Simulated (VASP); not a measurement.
# ScPd (P4mm) in VASP: notebook

The runs below take ScPd through single point, with r2SCAN.

Everything below comes from runs of VASP 6.6.1. Logs are shortened: lines on timing, memory, paths and dates and some standing lists are left out, and cuts for length are marked.

**1. The cell of the first run**

It takes space group P4mm (No. 99, tetragonal). The conventional cell has a = 3.283 Å, b = 3.283 Å, c = 3.283 Å, α = 90.00°, β = 90.00°, γ = 90.00°. Sc (site symmetry 4mm) has 8 Pd at 2.80 to 2.89 Å and 6 Sc at 3.28 Å within 3.7 Å. Within 3.7 Å of Pd (site symmetry 4mm) lie 8 Sc at 2.80 to 2.89 Å and 6 Pd at 3.28 Å.

**2. Single point, r2SCAN (all Pd atoms moved +0.075 Å, as atom 2 along Cartesian [0 1 0])**

POSCAR reads:

```
ScPd
1.0
    3.2830000000      0.0000000000      0.0000000000
    0.0000000000      3.2830000000      0.0000000000
    0.0000000000      0.0000000000      3.2830000000
Sc Pd
1 1
Direct
    0.5000000000      0.5000000000      0.5000000000
    0.0000000000      0.0228449589      0.0000000000
```

INCAR.step1 reads:

```
ALGO     = Normal         # electronic algorithm
EDIFF    = 1E-4           # SCF threshold, eV
ENCUT    = 520            # plane-wave cutoff, eV
GGA      = PE             # functional
ISMEAR   = 0              # smearing method
LASPH    = T              # aspherical terms in the spheres
LCHARG   = F              # write CHGCAR
LREAL    = F              # projectors in reciprocal space
LWAVE    = T              # write WAVECAR
NBANDS   = 18             # bands
NELM     = 60             # most SCF steps
PREC     = Accurate       # precision mode
SIGMA    = 0.15           # smearing width, eV
```

INCAR.step2 reads:

```
ALGO     = Normal         # electronic algorithm
EDIFF    = 1E-6           # SCF threshold, eV
ENCUT    = 520            # plane-wave cutoff, eV
ISIF     = 2              # what is computed and relaxed
ISMEAR   = 0              # smearing method
ISTART   = 1            
LASPH    = T              # aspherical terms in the spheres
LCHARG   = F              # write CHGCAR
LMIXTAU  = T            
LREAL    = F              # projectors in reciprocal space
LWAVE    = F              # write WAVECAR
METAGGA  = R2SCAN         # meta-GGA
NBANDS   = 18             # bands
NELM     = 60             # most SCF steps
PREC     = Accurate       # precision mode
SIGMA    = 0.15           # smearing width, eV
```

KPOINTS reads:

```
k-points
0
Gamma
  14 14 14
```

Potentials or basis: VASP PAW PBE potentials, release 64 (Sc_sv, Pd).

Launch:

```bash
> cat potpaw_PBE.64/Sc_sv/POTCAR potpaw_PBE.64/Pd/POTCAR > POTCAR
> cp INCAR.step1 INCAR
> mpirun -np 1 vasp_std > vasp.out
> cp INCAR.step2 INCAR
> mpirun -np 1 vasp_std > vasp.out
```

OUTCAR:

```text
EDIFF = 1E-6
   ENCUT = 520
   ISIF = 2
   ISMEAR = 0
   ISTART = 1
   LASPH = T
   LREAL = F
   METAGGA = R2SCAN
   NELM = 60
   PREC = Accurate

 ion  position               nearest neighbor table
   1  0.500  0.500  0.500-   2 2.80   2 2.80   2 2.80   2 2.80   2 2.89   2 2.89   2 2.89   2 2.89

   2  0.000  0.023  0.000-   1 2.80   1 2.80   1 2.80   1 2.80   1 2.89   1 2.89   1 2.89   1 2.89

  LATTYP: Found a simple cubic cell.
 ALAT       =     3.2830000000

  Lattice vectors:

 A1 = (   3.2830000000,   0.0000000000,   0.0000000000)
 A2 = (   0.0000000000,   3.2830000000,   0.0000000000)
 A3 = (   0.0000000000,   0.0000000000,   3.2830000000)

Analysis of symmetry for initial positions (statically):
=====================================================================
 Subroutine PRICEL returns:
 Original cell was already a primitive cell.

 Routine SETGRP: Setting up the symmetry group for a
 simple cubic supercell.

 Subroutine GETGRP returns: Found  8 space group operations
 (whereof  8 operations were pure point group operations)
 out of a pool of 48 trial point group operations.

The static configuration has the point symmetry C_4v.

Analysis of symmetry for dynamics (positions and initial velocities):
=====================================================================
 Subroutine PRICEL returns:
 Original cell was already a primitive cell.

 Routine SETGRP: Setting up the symmetry group for a
 simple cubic supercell.

 Subroutine GETGRP returns: Found  8 space group operations
 (whereof  8 operations were pure point group operations)
 out of a pool of 48 trial point group operations.

The dynamic configuration has the point symmetry C_4v.

 Subroutine INISYM returns: Found  8 space group operations
 (whereof  8 operations are pure point group operations),
 and found     1 'primitive' translations

----------------------------------------------------------------------------------------

                                     Primitive cell

  volume of cell :      35.3845

  direct lattice vectors                    reciprocal lattice vectors
     3.283000000  0.000000000  0.000000000     0.304599452  0.000000000  0.000000000
     0.000000000  3.283000000  0.000000000     0.000000000  0.304599452  0.000000000
     0.000000000  0.000000000  3.283000000     0.000000000  0.000000000  0.304599452

  length of vectors
     3.283000000  3.283000000  3.283000000     0.304599452  0.304599452  0.304599452

  position of ions in fractional coordinates (direct lattice)
     0.500000000  0.500000000  0.500000000
     0.000000000  0.022844959  0.000000000

  ion indices of the primitive-cell ions
   primitive index   ion index
                 1           1
                 2           2

----------------------------------------------------------------------------------------

 KPOINTS: k-points

Automatic generation of k-mesh.
 Grid dimensions read from file:
 generate k-points for:   14   14   14

 Generating k-lattice:

  Cartesian coordinates                     Fractional coordinates (reciprocal lattice)
     0.021757104  0.000000000  0.000000000     0.071428571  0.000000000  0.000000000
     0.000000000  0.021757104  0.000000000     0.000000000  0.071428571  0.000000000
     0.000000000  0.000000000  0.021757104     0.000000000  0.000000000  0.071428571

  Length of vectors
     0.021757104  0.021757104  0.021757104

  Shift w.r.t. Gamma in fractional coordinates (k-lattice)
     0.000000000  0.000000000  0.000000000

 Subroutine IBZKPT returns following result:
 ===========================================

 Found    288 irreducible k-points:

 Following reciprocal coordinates:
            Coordinates               Weight
  0.000000  0.000000  0.000000      1.000000
  0.071429  0.000000  0.000000      4.000000
  0.000000  0.071429  0.000000      2.000000
  0.142857  0.000000  0.000000      4.000000
  0.000000  0.142857  0.000000      2.000000
  0.214286  0.000000  0.000000      4.000000
[... 16 lines left out ...]
  0.071429  0.000000  0.214286      8.000000
  0.285714  0.071429  0.000000      8.000000
 [... further k-points ...]
   k-points           NKPTS =    288   k-points in BZ     NKDIM =    288   number of bands    NBANDS=     18
   number of dos      NEDOS =    301   number of ions     NIONS =      2
   total plane-waves  NPLWV =  13824
   dimension x,y,z NGX =    24 NGY =   24 NGZ =   24
   dimension x,y,z NGXF=    48 NGYF=   48 NGZF=   48
   ions per type =               1   1
   NGX,Y,Z   is equivalent  to a cutoff of  12.15, 12.15, 12.15 a.u.
   NGXF,Y,Z  is equivalent  to a cutoff of  24.31, 24.31, 24.31 a.u.
 SYSTEM =  unknown system
   PREC   = accura    normal or accurate (medium, high low for compatibility)
   ISTART =      1    job   : 0-new  1-cont  2-samecut
   ICHARG =      0    charge: 1-file 2-atom 10-const
   ISPIN  =      1    spin polarized calculation?
   LNONCOLLINEAR =      F non collinear calculations
   LSORBIT =      F    spin-orbit coupling
   LASPH  =      T    aspherical Exc in radial PAW
   ENCUT  =  520.0 eV  38.22 Ry    6.18 a.u.   6.10  6.10  6.10*2*pi/ulx,y,z
   NELM   =     60;   NELMIN=  2; NELMDL=  0     # of ELM steps
   EDIFF  = 0.1E-05   stopping-criterion for ELM
   LREAL  =      F    real-space projection
   EDIFFG = 0.1E-04   stopping-criterion for IOM
   NSW    =      0    number of steps for IOM
   IBRION =     -1    ionic relax: 0-MD 1-quasi-New 2-CG
   NFREE  =      0    steps in history (QN), initial steepest desc. (CG)
   ISIF   =      2    stress and relaxation
   ISYM   =      2    0-nonsym 1-usesym 2-fastsym
   POTIM  = 0.5000    time-step for ionic-motion
   TEBEG  =    0.0;   TEEND  =   0.0 temperature during run
   PSTRESS=    0.0 pullay stress
   NELECT =      21.0000    total number of electrons
   NUPDOWN=      -1.0000    fix difference up-down
   EMIN   =  10.00;   EMAX   =-10.00  energy-range for DOS
   EFERMI =   0.00;   METHOD = LEGACY
   ISMEAR =     0;   SIGMA  =   0.15  broadening in eV -4-tet -1-fermi 0-gaus
   EFERMI_NEDOS =   21; number of points for ismear=-14 and -15
   IALGO  =     38    algorithm
   IMIX   =      4    mixing-type and parameters
     AMIX     =   0.40;   BMIX     =  1.00
     AMIX_MAG =   1.60;   BMIX_MAG =  1.00
  volume/ion in A,a.u.               =      17.69       119.39
  Fermi-wavevector in a.u.,A,eV,Ry     =   1.375763  2.599816 25.752082  1.892725
  Thomas-Fermi vector in A             =   2.501069
   LORBIT       =      0    0 simple, 1 ext, 2 COOP (PROOUT), +10 PAW based schemes
   METAGGA = R2SCAN    functional components
   LHFCALC =     F    Hartree Fock is set to
   AEXX    =    0.0000 exact exchange contribution
   IVDW    =     0    specifies the selected vdW correction
   LEPSILON=     F    determine dielectric tensor
   LRPA    =     F    only Hartree local field effects (RPA)
 non-spin polarized calculation
 Gauss-broadening in eV      SIGMA  =   0.15
  energy-cutoff  :      520.00
  volume of cell :       35.38
 maximum number of plane-waves:       972
   NGX = 13   NGY = 13   NGZ = 13

 number of electron      21.0000004 magnetization

 Free energy of the ion-electron system (eV)
  ---------------------------------------------------
  ext. energy  EPLUGINS =         0.00000000
  ---------------------------------------------------
  free energy    TOTEN  =       -36.16578560 eV

  energy without entropy =      -36.15588096  energy(sigma->0) =      -36.16083328

 E-fermi :   7.4880     XC(G=0): -12.6209

 val. band max:        7.4357520353   @ k =   0.3571   0.4286   0.3571
 cond. band min:       7.5144130507   @ k =   0.5000   0.5000   0.1429
 fundamental gap:      0.0786610153
 Fermi energy:         7.4879518396

 k-point     1 :       0.0000    0.0000    0.0000
  band No.  band energies     occupation
      1     -44.5689      2.00000
      2     -22.1256      2.00000
      3     -22.1241      2.00000
      4     -22.1241      2.00000
      5       0.3154      2.00000
      6       2.4939      2.00000
[... 10 lines left out ...]
     17      15.4290      0.00000
     18      15.4776      0.00000

 k-point     2 :       0.0714    0.0000    0.0000
  band No.  band energies     occupation
      1     -44.5679      2.00000
      2     -22.1353      2.00000
      3     -22.1249      2.00000
      4     -22.1235      2.00000
      5       0.4077      2.00000
      6       2.5326      2.00000
[... 10 lines left out ...]
     17      15.6966      0.00000
     18      15.7380      0.00000

 k-point     3 :       0.0000    0.0714    0.0000
  band No.  band energies     occupation
      1     -44.5679      2.00000
      2     -22.1367      2.00000
      3     -22.1234      2.00000
      4     -22.1234      2.00000
      5       0.4076      2.00000
      6       2.5238      2.00000
[... 10 lines left out ...]
     17      15.6955      0.00000
     18      15.6955      0.00000

 k-point     4 :       0.1429    0.0000    0.0000
  band No.  band energies     occupation
      1     -44.5651      2.00000
      2     -22.1665      2.00000
      3     -22.1229      2.00000
      4     -22.1216      2.00000
      5       0.6779      2.00000
      6       2.6202      2.00000
[... 375 lines left out ...]
      4     -22.1180      2.00000
      5       1.1820      2.00000
      6       2.7778      2.00000
[... 10 lines left out ...]
     17      16.9012      0.00000
     18      17.5233      0.00000

 k-point    23 :       0.0714    0.0000    0.2143
  band No.  band energies     occupation
      1     -44.5600      2.00000
      2     -22.2102      2.00000
      3     -22.1294      2.00000
      4     -22.1193      2.00000
      5       1.1828      2.00000
      6       2.7875      2.00000
[... 10 lines left out ...]
     17      16.9065      0.00000
     18      17.5338      0.00000

 k-point    24 :       0.2857    0.0714    0.0000
  band No.  band energies     occupation
      1     -44.5555      2.00000
      2     -22.2592      2.00000
      3     -22.1274      2.00000
      4     -22.1149      2.00000
      5       1.7019      2.00000
      6       2.9375      2.00000
[... 10 lines left out ...]
     17      17.9362      0.00000
     18      18.6469      0.00000

 [... further k-points ...]
[... 5 lines left out ...]
  --------------------------------------------------------------------------------------
  -------------------------------------------------------------------------------------
  Total        0.4459961      0.4291370      0.4459961     -0.0000000      0.0000000      0.0000000
  in kB       20.1943111     19.4309419     20.1943111     -0.0000000      0.0000000      0.0000000
  external PRESSURE =      19.9398547 kB  Pullay stress =       0.0000000 kB

 VOLUME and BASIS-vectors are now :
 -----------------------------------------------------------------------------
  energy-cutoff  :      520.00
  volume of cell :       35.38
      direct lattice vectors                 reciprocal lattice vectors
     3.283000000  0.000000000  0.000000000     0.304599452  0.000000000  0.000000000
     0.000000000  3.283000000  0.000000000     0.000000000  0.304599452  0.000000000
     0.000000000  0.000000000  3.283000000     0.000000000  0.000000000  0.304599452

 POSITION                                       TOTAL-FORCE (eV/Angst)
 -----------------------------------------------------------------------------------
      1.64150      1.64150      1.64150         0.000000      0.254389     -0.000000
      0.00000      0.07500      0.00000        -0.000000     -0.254389      0.000000
 -----------------------------------------------------------------------------------
    total drift:                                0.000000     -0.000093      0.000001

  FREE ENERGIE OF THE ION-ELECTRON SYSTEM (eV)
  ---------------------------------------------------
  free  energy   TOTEN  =       -36.1657856024 eV

  energy  without entropy=      -36.1558809632  energy(sigma->0) =      -36.16083328
```

It took 2.4 min on 1 thread of Intel Xeon 6975P-C (Granite Rapids), shared host; peak memory 0.3 GiB.

What came out:

- Free energy: -36.1658 eV
- Pressure: 2.0 GPa
- Largest force: 0.254 eV/Å
- Band gap on the k mesh: zero (an odd number of electrons rules out a gap without spin polarisation)

Forces in eV/Å, atoms in the order of the input:
```
Sc   0.000  0.254  0.000
Pd   0.000 -0.254  0.000
```

Stress tensor (GPa, compression positive):
```
2.02 0.00 0.00
0.00 1.94 0.00
0.00 0.00 2.02
```

Caveat: the cell differs from its parent crystal (all Pd atoms moved +0.075 Å, as atom 2 along Cartesian [0 1 0]); the PAW data sets were made with another functional, which shifts forces and pressure a little.

**3. Single point, r2SCAN (all Pd atoms moved +0.025 Å, as atom 2 along Cartesian [0 1 0])**

POSCAR: that of step 2 with these lines changed.

```diff
@@ -9,2 +9,2 @@
     0.5000000000      0.5000000000      0.5000000000
-    0.0000000000      0.0228449589      0.0000000000
+    0.0000000000      0.0076149863      0.0000000000
```

INCAR.step1 reads:

```
PREC = Accurate
ENCUT = 520
ISMEAR = 0
SIGMA = 0.15
LREAL = False
LASPH = True
NELM = 60
NBANDS = 18
GGA = PE
ALGO = Normal
EDIFF = 1E-4
LWAVE = True
LCHARG = False
```

INCAR.step2 reads:

```
PREC = Accurate
ENCUT = 520
EDIFF = 1E-7
ISMEAR = 0
SIGMA = 0.15
LREAL = False
LASPH = True
NELM = 60
ALGO = Normal
ISIF = 2
LWAVE = False
LCHARG = False
METAGGA = R2SCAN
LMIXTAU = True
NBANDS = 18
ISTART = 1
```

KPOINTS reads:

```
Automatic mesh
0
Gamma
  14 14 14
```

Potentials or basis: VASP PAW PBE potentials, release 64 (Sc_sv, Pd).

Launch:

```bash
> cat potpaw_PBE.64/Sc_sv/POTCAR potpaw_PBE.64/Pd/POTCAR > POTCAR
> cp INCAR.step1 INCAR
> mpirun -np 1 vasp_std > vasp.out
> cp INCAR.step2 INCAR
> mpirun -np 1 vasp_std > vasp.out
```

Wall time 2.4 min (1 thread of Intel Xeon 6975P-C (Granite Rapids), shared host); peak memory 0.29 GiB.

It converged, with:

- Free energy: -36.1742 eV
- Pressure: 1.8 GPa
- Largest force: 0.084 eV/Å
- Band gap on the k mesh: zero (an odd number of electrons rules out a gap without spin polarisation)

Forces on the atoms (eV/Å):
```
Sc   0.000  0.084  0.000
Pd   0.000 -0.084  0.000
```

Levels at points of the mesh, in eV from the Fermi level:
```csv
k point,band 6,band 7,band 8,band 9,band 10,band 11,band 12,band 13,band 14,band 15
"(0.00, 0.00, 0.00)",-4.98,-4.98,-3.06,-3.06,-3.06,1.33,1.34,3.42,3.42,3.42
"(0.50, 0.00, 0.00)",-4.25,-3.38,-3.38,-3.15,-2.78,-0.81,0.18,1.43,1.43,2.93
"(0.00, 0.50, 0.00)",-4.25,-3.38,-3.38,-3.15,-2.78,-0.81,0.18,1.43,1.43,2.93
"(0.50, 0.50, 0.00)",-4.94,-3.88,-3.88,-2.12,-0.59,0.53,0.54,1.83,3.24,3.24
"(0.50, 0.00, 0.50)",-4.94,-3.88,-3.88,-2.12,-0.59,0.53,0.53,1.82,3.24,3.24
"(0.50, 0.50, 0.50)",-4.27,-4.27,-2.08,-2.08,-1.22,-1.22,-1.22,3.89,3.89,5.98
```

Caveat: the cell differs from its parent crystal (all Pd atoms moved +0.025 Å, as atom 2 along Cartesian [0 1 0]); the PAW data sets were made with another functional, which shifts forces and pressure a little.

The gap in the log of VASP goes by the Fermi energy; the results here count the filled bands.